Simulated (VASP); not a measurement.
Set up this calculation in VASP 6.6.1, as the native input.

- Task: band structure
- Functional: PBE
- Potentials or basis: VASP PAW PBE potentials, release 64 (Zn, Ir)
- Cutoff: 520 eV
- k mesh: 8 × 8 × 1
- Occupations: fermi-dirac, width 0.05 eV
- Spin: spin-orbit coupling, no magnetisation
- Dipole correction: yes
- Further INCAR settings: ALGO = Normal; EDIFF = 1e-06; NBANDS = 79

The system is ZnIr, a slab with vacuum.

```
Zn Ir
1.0
     2.77718    0.00000    0.00000
    -1.38859    2.40511    0.00000
     0.00000    0.00000   25.40966
Zn Ir
3 3
Direct
  0.66667 0.33333 0.29516
  0.66667 0.33333 0.45903
  0.66667 0.33333 0.62290
  0.00000 0.00000 0.37710
  0.00000 0.00000 0.54097
  0.00000 0.00000 0.70484
```

One way to write it, as run:

POSCAR

```
ZnIr
1.0
    2.7771790596      0.0000000000      0.0000000000
   -1.3885895298      2.4051076165      0.0000000000
    0.0000000000      0.0000000000     25.4096551750
Zn Ir
3 3
Direct
    0.6666666700      0.3333333400      0.2951633916
    0.6666666700      0.3333333400      0.4590326783
    0.6666666700      0.3333333400      0.6229019651
    0.0000000000      0.0000000000      0.3770980349
    0.0000000000      0.0000000000      0.5409673217
    0.0000000000      0.0000000000      0.7048366084
```

INCAR.step1

```
PREC     = Accurate       # precision mode
ENCUT    = 520            # plane-wave cutoff, eV
EDIFF    = 1E-6           # SCF threshold, eV
ISMEAR   = -1             # smearing method
SIGMA    = 0.05           # smearing width, eV
LREAL    = False          # projectors in reciprocal space
LASPH    = True           # aspherical terms in the spheres
NELM     = 100            # most SCF steps
ALGO     = Normal         # electronic algorithm
ISIF     = 2              # what is computed and relaxed
LWAVE    = False          # write WAVECAR
LCHARG   = True           # write CHGCAR
MAGMOM   = 0 0 0 0 0 0 0 0 0 0 0 0 0 0 0 0 0 0 # initial moments
LORBIT   = 11             # projections on sites
LSORBIT  = True           # spin-orbit coupling
GGA_COMPAT= False        
LMAXMIX  = 4              # l up to which the mixer works
LDIPOL   = True         
IDIPOL   = 3            
DIPOL    = 0.5 0.5 0.500
GGA      = PE             # functional
NBANDS   = 79             # bands
```

KPOINTS.step1

```
regular mesh
0
Gamma
  8 8 1
```

INCAR.step2

```
PREC     = Accurate       # precision mode
ENCUT    = 520            # plane-wave cutoff, eV
EDIFF    = 1E-6           # SCF threshold, eV
ISMEAR   = 0              # smearing method
SIGMA    = 0.05           # smearing width, eV
LREAL    = False          # projectors in reciprocal space
LASPH    = True           # aspherical terms in the spheres
NELM     = 100            # most SCF steps
ALGO     = Normal         # electronic algorithm
ISIF     = 2              # what is computed and relaxed
LWAVE    = False          # write WAVECAR
LCHARG   = False          # write CHGCAR
MAGMOM   = 0 0 0 0 0 0 0 0 0 0 0 0 0 0 0 0 0 0 # initial moments
LORBIT   = 11             # projections on sites
LSORBIT  = True           # spin-orbit coupling
GGA_COMPAT= False        
LMAXMIX  = 4              # l up to which the mixer works
LDIPOL   = True         
IDIPOL   = 3            
DIPOL    = 0.5 0.5 0.500
GGA      = PE             # functional
NBANDS   = 79             # bands
ICHARG   = 11             # starting density
```

KPOINTS.step2

```
path GMKGALHA,LM,KH
10
line-mode
reciprocal
 0.0000000000  0.0000000000  0.0000000000  G
 0.5000000000  0.0000000000  0.0000000000  M

 0.5000000000  0.0000000000  0.0000000000  M
 0.3333333333  0.3333333333  0.0000000000  K

 0.3333333333  0.3333333333  0.0000000000  K
 0.0000000000  0.0000000000  0.0000000000  G

 0.0000000000  0.0000000000  0.0000000000  G
 0.0000000000  0.0000000000  0.5000000000  A

 0.0000000000  0.0000000000  0.5000000000  A
 0.5000000000  0.0000000000  0.5000000000  L

 0.5000000000  0.0000000000  0.5000000000  L
 0.3333333333  0.3333333333  0.5000000000  H

 0.3333333333  0.3333333333  0.5000000000  H
 0.0000000000  0.0000000000  0.5000000000  A

 0.5000000000  0.0000000000  0.5000000000  L
 0.5000000000  0.0000000000  0.0000000000  M

 0.3333333333  0.3333333333  0.0000000000  K
 0.3333333333  0.3333333333  0.5000000000  H
```

Potentials or basis: VASP PAW PBE potentials, release 64 (Zn, Ir).

Command:

```bash
$ cat potpaw_PBE.64/Zn/POTCAR potpaw_PBE.64/Ir/POTCAR > POTCAR
$ cp INCAR.step1 INCAR
$ cp KPOINTS.step1 KPOINTS
$ mpirun -np 1 vasp_ncl > vasp.out
$ cp INCAR.step2 INCAR
$ cp KPOINTS.step2 KPOINTS
$ mpirun -np 1 vasp_ncl > vasp.out
```

Wall time 36 min on 1 thread of Intel(R) Xeon(R) 6975P-C (Granite Rapids) (shared host), peak memory 1.8 GiB.
